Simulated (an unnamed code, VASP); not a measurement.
## Two plane-wave programs on CdAg3

INCAR

```
  ALGO = Normal
  EDIFF = 1E-6
  ENCUT = 520
  GGA = PS
  ISIF = 2
  ISMEAR = 0
  LASPH = T
  LCHARG = F
  LREAL = F
  LWAVE = F
  NBANDS = 30
  NELM = 100
  PREC = Accurate
  SIGMA = 0.1
```

KPOINTS

```
k-points
0
Gamma
  14 14 14
```

POSCAR

```
CdAg3
1.0
   -2.1011952325      2.1011952325      4.5986971826
    2.1011952325     -2.1011952325      4.5986971826
    2.1011952325      2.1011952325     -4.5986971826
Cd Ag
1 3
Direct
    0.0000000000      0.0000000000      0.0000000000
    0.7500000000      0.2500000000      0.5000000000
    0.2500000000      0.7500000000      0.5000000000
    0.5000000000      0.5000000000      0.0000000000
```

Input for the unnamed code:

```yaml
crystal:
  lattice:
    - [-2.1011952325, 2.1011952325, 4.5986971826]
    - [2.1011952325, -2.1011952325, 4.5986971826]
    - [2.1011952325, 2.1011952325, -4.5986971826]
  atoms:
    - { symbol: Cd, position: [0.0, 0.0, 0.0] }
    - { symbol: Ag, position: [0.75, 0.25, 0.5] }
    - { symbol: Ag, position: [0.25, 0.75, 0.5] }
    - { symbol: Ag, position: [0.5, 0.5, 0.0] }
basis:
  ecutwfc: 420
kpoints:
  mp_grid: { grid: [14, 14, 14] }
hamiltonian:
  xc: pbesol
scf:
  occupations: { method: gaussian, width: 0.1 }
output:
  forces: true
  stress: true
  eigenvalues: true
  write_density: true
  write_potential: true
  elf: true
  volumetric_format: npy
```

Alike in both runs: task single point; functional PBEsol; k mesh 14 × 14 × 14; occupations gaussian, width 0.1 eV; no spin polarisation.

```csv
,VASP,unnamed code
version,VASP 6.6.1,unnamed code
potentials or method,"VASP PAW PBE potentials, release 64 (Cd, Ag), cutoff 520 eV","scalar-relativistic, plane waves, PAW"
valence electrons in the cell,45,77
```

VASP gave:

| Property | Result |
| --- | --- |
| gap on the k mesh at the Fermi level (eV) | none |
| pressure (GPa) | -10.7 |
| traceless stress, the component that is largest in VASP (GPa) | -1.24 |

Problem. Which values does the unnamed code return?

Solution. gap on the k mesh at the Fermi level (eV): none; pressure (GPa): -10.8; traceless stress, the component that is largest in VASP (GPa): -1.23.

VASP's potentials were made for PBE, not for PBEsol. A gap of «none» marks a metal or a gap that the smearing closes. VASP's potentials hold 45 valence electrons a cell and the unnamed code's 77, so a difference there can come from the potentials and not from the codes.

How long it took:

|  | unnamed code | VASP |
| --- | --- | --- |
| wall time | 98 s | not given |
| run on | 1 thread | 1 core |
| processor | not recorded | Intel Xeon 6975P-C (Granite Rapids) |
| launch command | `dft run input.yaml --threads 1 --pin off --max-ram 1331MiB --backend cpu --events-out ev --progress --plain --runs-dir out` | `mpirun -np 1 vasp_std > vasp.out` |

Each run was timed once on a host shared with other jobs, which can slow it. A time includes anything else that the run computed. The unnamed code was a development build. These times show the scale of the cost.
